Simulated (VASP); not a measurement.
# BaC (Cmcm) in VASP: single point with PBE

Aim: the single point of BaC with PBE.

Everything below comes from runs of VASP 6.6.1. Logs are shortened: lines on timing, memory, paths and dates and some standing lists are left out, and cuts for length are marked.

### 1 The cell of the first run

The structure is orthorhombic, space group Cmcm (No. 63). The conventional cell has a = 4.656 Å, b = 10.791 Å, c = 3.805 Å, α = 90.00°, β = 90.00°, γ = 90.00°. Within 4.0 Å of Ba (site symmetry m2m) lie 7 C at 3.02 to 3.47 Å and 4 Ba at 3.09 to 3.80 Å. C (site symmetry m2m) has 2 C at 2.37 Å and 6 Ba at 3.02 to 3.05 Å within 3.1 Å.

### 2 Single point, PBE (Si replaced by C, lengths x 0.936, strained)

Input file INCAR:

```
SYSTEM = BaC
ALGO     = Normal         ! electronic algorithm
EDIFF    = 1E-6           ! SCF threshold, eV
ENCUT    = 910            ! plane-wave cutoff, eV
GGA      = PE             ! functional
GGA_COMPAT= .FALSE.      
ISIF     = 2              ! what is computed and relaxed
ISMEAR   = 0              ! smearing method
LASPH    = .TRUE.         ! aspherical terms in the spheres
LCHARG   = .FALSE.        ! write CHGCAR
LREAL    = .FALSE.        ! projectors in reciprocal space
LWAVE    = .FALSE.        ! write WAVECAR
NBANDS   = 22             ! bands
NELM     = 120            ! most SCF steps
PREC     = Accurate       ! precision mode
SIGMA    = 0.01           ! smearing width, eV
```

Input file KPOINTS:

```
k-points
0
G
  8 8 10
  0 0 0
```

Input file POSCAR:

```
BaC
1.0
    2.3278702163     -5.3953645673      0.0000000000
    2.3278702163      5.3953645673      0.0000000000
    0.0000000000      0.0000000000      3.8049278417
Ba C
2 2
Direct
    0.1130066045      0.8869933955      0.2500000000
    0.8869933955      0.1130066045      0.7500000000
    0.4343126805      0.5656873195      0.2500000000
    0.5656873195      0.4343126805      0.7500000000
```

Potentials or basis: VASP PAW PBE potentials, release 64 (Ba_sv, C_h).

Launch:

```bash
$ cat potpaw_PBE.64/Ba_sv/POTCAR potpaw_PBE.64/C_h/POTCAR > POTCAR
$ mpirun -np 1 vasp_std > vasp.out
```

OUTCAR:

```text
SYSTEM = BaC
   EDIFF = 1E-6
   ENCUT = 910
   GGA = PE
   ISIF = 2
   ISMEAR = 0
   LASPH = .TRUE.
   LREAL = .FALSE.
   NELM = 120
   PREC = Accurate

 ion  position               nearest neighbor table
   1  0.113  0.887  0.250-   3 3.02   3 3.02   4 3.05   4 3.05   4 3.05   4 3.05   2 3.09   2 3.09
                             2 4.22   2 4.22   2 4.22   2 4.22
   2  0.887  0.113  0.750-   4 3.02   4 3.02   3 3.05   3 3.05   3 3.05   3 3.05   1 3.09   1 3.09
                             1 4.22   1 4.22   1 4.22   1 4.22
   3  0.434  0.566  0.250-   1 3.02   1 3.02   2 3.05   2 3.05   2 3.05   2 3.05
   4  0.566  0.434  0.750-   2 3.02   2 3.02   1 3.05   1 3.05   1 3.05   1 3.05

  LATTYP: Found a base centered orthorhombic cell.
 ALAT       =     4.6557404326
 B/A-ratio  =     2.3177256745
 C/A-ratio  =     0.8172551492

  Lattice vectors:

 A1 = (   2.3278702163,  -5.3953645673,   0.0000000000)
 A2 = (   2.3278702163,   5.3953645673,   0.0000000000)
 A3 = (   0.0000000000,   0.0000000000,   3.8049278417)

Analysis of symmetry for initial positions (statically):
=====================================================================
 Subroutine PRICEL returns:
 Original cell was already a primitive cell.

 Routine SETGRP: Setting up the symmetry group for a
 base centered orthorhombic supercell.

 Subroutine GETGRP returns: Found  8 space group operations
 (whereof  4 operations were pure point group operations)
 out of a pool of  8 trial point group operations.

The static configuration has the point symmetry C_2h.
 The point group associated with its full space group is D_2h.

Analysis of symmetry for dynamics (positions and initial velocities):
=====================================================================
 Subroutine PRICEL returns:
 Original cell was already a primitive cell.

 Routine SETGRP: Setting up the symmetry group for a
 base centered orthorhombic supercell.

 Subroutine GETGRP returns: Found  8 space group operations
 (whereof  4 operations were pure point group operations)
 out of a pool of  8 trial point group operations.

The dynamic configuration has the point symmetry C_2h.
 The point group associated with its full space group is D_2h.

 Subroutine INISYM returns: Found  8 space group operations
 (whereof  4 operations are pure point group operations),
 and found     1 'primitive' translations

----------------------------------------------------------------------------------------

                                     Primitive cell

  volume of cell :      95.5776

  direct lattice vectors                    reciprocal lattice vectors
     2.327870216 -5.395364567  0.000000000     0.214788607 -0.092672144  0.000000000
     2.327870216  5.395364567  0.000000000     0.214788607  0.092672144  0.000000000
     0.000000000  0.000000000  3.804927842     0.000000000  0.000000000  0.262817073

  length of vectors
     5.876132960  5.876132960  3.804927842     0.233927920  0.233927920  0.262817073

  position of ions in fractional coordinates (direct lattice)
     0.113006605  0.886993395  0.250000000
     0.886993395  0.113006605  0.750000000
     0.434312680  0.565687320  0.250000000
     0.565687320  0.434312680  0.750000000

  ion indices of the primitive-cell ions
   primitive index   ion index
                 1           1
                 2           2
                 3           3
                 4           4

----------------------------------------------------------------------------------------

 KPOINTS: k-points

Automatic generation of k-mesh.
 Grid dimensions read from file:
 generate k-points for:    8    8   10

 Generating k-lattice:

  Cartesian coordinates                     Fractional coordinates (reciprocal lattice)
     0.026848576 -0.011584018  0.000000000     0.125000000  0.000000000  0.000000000
     0.026848576  0.011584018  0.000000000     0.000000000  0.125000000  0.000000000
     0.000000000  0.000000000  0.026281707     0.000000000  0.000000000  0.100000000

  Length of vectors
     0.029240990  0.029240990  0.026281707

  Shift w.r.t. Gamma in fractional coordinates (k-lattice)
     0.000000000  0.000000000  0.000000000

 Subroutine IBZKPT returns following result:
 ===========================================

 Found    126 irreducible k-points:

 Following reciprocal coordinates:
            Coordinates               Weight
  0.000000  0.000000  0.000000      1.000000
  0.125000  0.000000  0.000000      4.000000
  0.250000  0.000000  0.000000      4.000000
  0.375000  0.000000  0.000000      4.000000
  0.500000  0.000000  0.000000      2.000000
  0.125000  0.125000  0.000000      2.000000
[... 16 lines left out ...]
  0.125000  0.000000  0.100000      8.000000
  0.250000  0.000000  0.100000      8.000000
 [... further k-points ...]
   k-points           NKPTS =    126   k-points in BZ     NKDIM =    126   number of bands    NBANDS=     22
   number of dos      NEDOS =    301   number of ions     NIONS =      4
   total plane-waves  NPLWV = 144000
   dimension x,y,z NGX =    60 NGY =   60 NGZ =   40
   dimension x,y,z NGXF=   120 NGYF=  120 NGZF=   80
   ions per type =               2   2
   NGX,Y,Z   is equivalent  to a cutoff of  16.98, 16.98, 17.48 a.u.
   NGXF,Y,Z  is equivalent  to a cutoff of  33.95, 33.95, 34.95 a.u.
 SYSTEM =  BaC
   PREC   = accura    normal or accurate (medium, high low for compatibility)
   ISTART =      0    job   : 0-new  1-cont  2-samecut
   ICHARG =      2    charge: 1-file 2-atom 10-const
   ISPIN  =      1    spin polarized calculation?
   LNONCOLLINEAR =      F non collinear calculations
   LSORBIT =      F    spin-orbit coupling
   LASPH  =      T    aspherical Exc in radial PAW
   ENCUT  =  910.0 eV  66.88 Ry    8.18 a.u.  14.45 14.45  9.36*2*pi/ulx,y,z
   NELM   =    120;   NELMIN=  2; NELMDL= -5     # of ELM steps
   EDIFF  = 0.1E-05   stopping-criterion for ELM
   LREAL  =      F    real-space projection
   EDIFFG = 0.1E-04   stopping-criterion for IOM
   NSW    =      0    number of steps for IOM
   IBRION =     -1    ionic relax: 0-MD 1-quasi-New 2-CG
   NFREE  =      0    steps in history (QN), initial steepest desc. (CG)
   ISIF   =      2    stress and relaxation
   ISYM   =      2    0-nonsym 1-usesym 2-fastsym
   POTIM  = 0.5000    time-step for ionic-motion
   TEBEG  =    0.0;   TEEND  =   0.0 temperature during run
   PSTRESS=    0.0 pullay stress
   NELECT =      28.0000    total number of electrons
   NUPDOWN=      -1.0000    fix difference up-down
   EMIN   =  10.00;   EMAX   =-10.00  energy-range for DOS
   EFERMI =   0.00;   METHOD = LEGACY
   ISMEAR =     0;   SIGMA  =   0.01  broadening in eV -4-tet -1-fermi 0-gaus
   EFERMI_NEDOS =   21; number of points for ismear=-14 and -15
   IALGO  =     38    algorithm
   IMIX   =      4    mixing-type and parameters
     AMIX     =   0.40;   BMIX     =  1.00
     AMIX_MAG =   1.60;   BMIX_MAG =  1.00
  volume/ion in A,a.u.               =      23.89       161.25
  Fermi-wavevector in a.u.,A,eV,Ry     =   1.087282  2.054665 16.084563  1.182182
  Thomas-Fermi vector in A             =   2.223438
   LORBIT       =      0    0 simple, 1 ext, 2 COOP (PROOUT), +10 PAW based schemes
   GGA     = PE    functional components
   LHFCALC =     F    Hartree Fock is set to
   AEXX    =    0.0000 exact exchange contribution
   IVDW    =     0    specifies the selected vdW correction
   LEPSILON=     F    determine dielectric tensor
   LRPA    =     F    only Hartree local field effects (RPA)
 non-spin polarized calculation
 Gauss-broadening in eV      SIGMA  =   0.01
  energy-cutoff  :      910.00
  volume of cell :       95.58
 maximum number of plane-waves:      5986
 NGX is ok and might be reduce to    60
   NGX = 29   NGY = 29   NGZ = 19

 number of electron      28.0000000 magnetization

 Free energy of the ion-electron system (eV)
  ---------------------------------------------------
  ext. energy  EPLUGINS =         0.00000000
  ---------------------------------------------------
  free energy    TOTEN  =       -16.67031591 eV

  energy without entropy =      -16.67022373  energy(sigma->0) =      -16.67026982

 E-fermi :   3.4628     XC(G=0):  -9.4104

 val. band max:        3.4589511295   @ k =   0.5000   0.2500   0.0000
 cond. band min:       3.4636154135   @ k =   0.2500   0.2500   0.4000
 fundamental gap:      0.0046642839
 Fermi energy:         3.4628399405

 k-point     1 :       0.0000    0.0000    0.0000
  band No.  band energies     occupation
      1     -24.8710      2.00000
      2     -24.1080      2.00000
      3     -11.2163      2.00000
      4     -10.0380      2.00000
      5      -9.7942      2.00000
      6      -9.2632      2.00000
[... 14 lines left out ...]
     21       7.7544      0.00000
     22       7.8945      0.00000

 k-point     2 :       0.1250    0.0000    0.0000
  band No.  band energies     occupation
      1     -24.8653      2.00000
      2     -24.1112      2.00000
      3     -11.1896      2.00000
      4     -10.0274      2.00000
      5      -9.9446      2.00000
      6      -9.2913      2.00000
[... 14 lines left out ...]
     21       7.4391      0.00000
     22       8.2238      0.00000

 k-point     3 :       0.2500    0.0000    0.0000
  band No.  band energies     occupation
      1     -24.8515      2.00000
      2     -24.1191      2.00000
      3     -11.1253      2.00000
      4     -10.2529      2.00000
      5     -10.0011      2.00000
      6      -9.3452      2.00000
[... 14 lines left out ...]
     21       7.4656      0.00000
     22       8.8632      0.00000

 k-point     4 :       0.3750    0.0000    0.0000
  band No.  band energies     occupation
      1     -24.8374      2.00000
      2     -24.1273      2.00000
      3     -11.0616      2.00000
      4     -10.5105      2.00000
      5      -9.9741      2.00000
      6      -9.3764      2.00000
[... 14 lines left out ...]
     21       7.4864      0.00000
     22       8.8600      0.00000

 k-point     5 :       0.5000    0.0000    0.0000
  band No.  band energies     occupation
      1     -24.8314      2.00000
      2     -24.1308      2.00000
      3     -11.0356      2.00000
      4     -10.6069      2.00000
      5      -9.9627      2.00000
      6      -9.3810      2.00000
[... 14 lines left out ...]
     21       7.3727      0.00000
     22       8.8758      0.00000

 k-point     6 :       0.1250    0.1250    0.0000
  band No.  band energies     occupation
      1     -24.8567      2.00000
      2     -24.1128      2.00000
      3     -11.1482      2.00000
      4     -10.2250      2.00000
      5     -10.0095      2.00000
      6      -9.3906      2.00000
[... 14 lines left out ...]
     21       7.3396      0.00000
     22       9.0510      0.00000

 k-point     7 :       0.2500    0.1250    0.0000
  band No.  band energies     occupation
      1     -24.8427      2.00000
      2     -24.1209      2.00000
      3     -11.0923      2.00000
      4     -10.4657      2.00000
      5      -9.9828      2.00000
      6      -9.4540      2.00000
[... 324 lines left out ...]
      6      -9.0737      2.00000
[... 14 lines left out ...]
     21       7.0041      0.00000
     22       7.4585      0.00000

 k-point    21 :       0.5000    0.5000    0.0000
  band No.  band energies     occupation
      1     -24.8189      2.00000
      2     -24.1713      2.00000
      3     -10.9719      2.00000
      4      -9.9736      2.00000
      5      -9.9534      2.00000
      6      -9.1415      2.00000
[... 14 lines left out ...]
     21       7.1956      0.00000
     22       7.4070      0.00000

 k-point    22 :       0.0000    0.0000    0.1000
  band No.  band energies     occupation
      1     -24.8447      2.00000
      2     -24.1170      2.00000
      3     -11.1940      2.00000
      4     -10.1956      2.00000
      5      -9.7663      2.00000
      6      -9.2587      2.00000
[... 14 lines left out ...]
     21       7.8073      0.00000
     22       8.3769      0.00000

 k-point    23 :       0.1250    0.0000    0.1000
  band No.  band energies     occupation
      1     -24.8392      2.00000
      2     -24.1199      2.00000
      3     -11.1700      2.00000
      4     -10.1886      2.00000
      5      -9.9122      2.00000
      6      -9.2847      2.00000
[... 14 lines left out ...]
     21       7.6192      0.00000
     22       8.5640      0.00000

 k-point    24 :       0.2500    0.0000    0.1000
  band No.  band energies     occupation
      1     -24.8258      2.00000
      2     -24.1272      2.00000
      3     -11.1117      2.00000
      4     -10.2381      2.00000
      5     -10.1433      2.00000
      6      -9.3383      2.00000
[... 14 lines left out ...]
     21       7.6074      0.00000
     22       8.7553      0.00000

 [... further k-points ...]
[... 5 lines left out ...]
  --------------------------------------------------------------------------------------
  -------------------------------------------------------------------------------------
  Total       -5.7419469      1.1347852      0.4462412      0.0000000      0.0000000      0.0000000
  in kB      -96.2528894     19.0225292      7.4803897      0.0000000      0.0000000      0.0000000
  external PRESSURE =     -23.2499901 kB  Pullay stress =       0.0000000 kB

 VOLUME and BASIS-vectors are now :
 -----------------------------------------------------------------------------
  energy-cutoff  :      910.00
  volume of cell :       95.58
      direct lattice vectors                 reciprocal lattice vectors
     2.327870216 -5.395364567  0.000000000     0.214788607 -0.092672144  0.000000000
     2.327870216  5.395364567  0.000000000     0.214788607  0.092672144  0.000000000
     0.000000000  0.000000000  3.804927842     0.000000000  0.000000000  0.262817073

 POSITION                                       TOTAL-FORCE (eV/Angst)
 -----------------------------------------------------------------------------------
      2.32787      4.17594      0.95123         0.000000     -1.965366      0.000000
      2.32787     -4.17594      2.85370         0.000000      1.965366     -0.000000
      2.32787      0.70881      0.95123         0.000000     -1.271802      0.000000
      2.32787     -0.70881      2.85370         0.000000      1.271802     -0.000000
 -----------------------------------------------------------------------------------
    total drift:                                0.000000      0.000000      0.000000

  FREE ENERGIE OF THE ION-ELECTRON SYSTEM (eV)
  ---------------------------------------------------
  free  energy   TOTEN  =       -16.6703159066 eV

  energy  without entropy=      -16.6702237314  energy(sigma->0) =      -16.67026982
```

It took 6.5 min on 1 thread of AMD EPYC 9R45 (Zen 5), shared host; peak memory 0.72 GiB.

Results:

```
Free energy            : -16.6703 eV
Pressure               : -2.3 GPa
Largest force          : 1.965 eV/Å
Band gap on the k mesh : zero (bands 14 and 15 overlap by 0.19 eV)
```

Forces in eV/Å, atoms in the order of the input:
```
Ba   0.000 -1.965  0.000
Ba   0.000  1.965  0.000
C    0.000 -1.272  0.000
C    0.000  1.272  0.000
```

Stress tensor (GPa, compression positive):
```
-9.63  0.00  0.00
 0.00  1.90  0.00
 0.00  0.00  0.75
```

Caveat: the cell differs from its parent crystal (Si replaced by C, lengths x 0.936, strained); the cutoff is under 1.25 times the usual one of these potentials, so pressure, stress and relaxed cells hold a basis-set (Pulay) error; the stress differs along the axes, from -10 to 2 GPa; spin-orbit coupling is left out, which moves the levels of the heavy elements; forces of over 1 eV/Å act on the atoms, so gaps and moduli don't describe the material at rest.
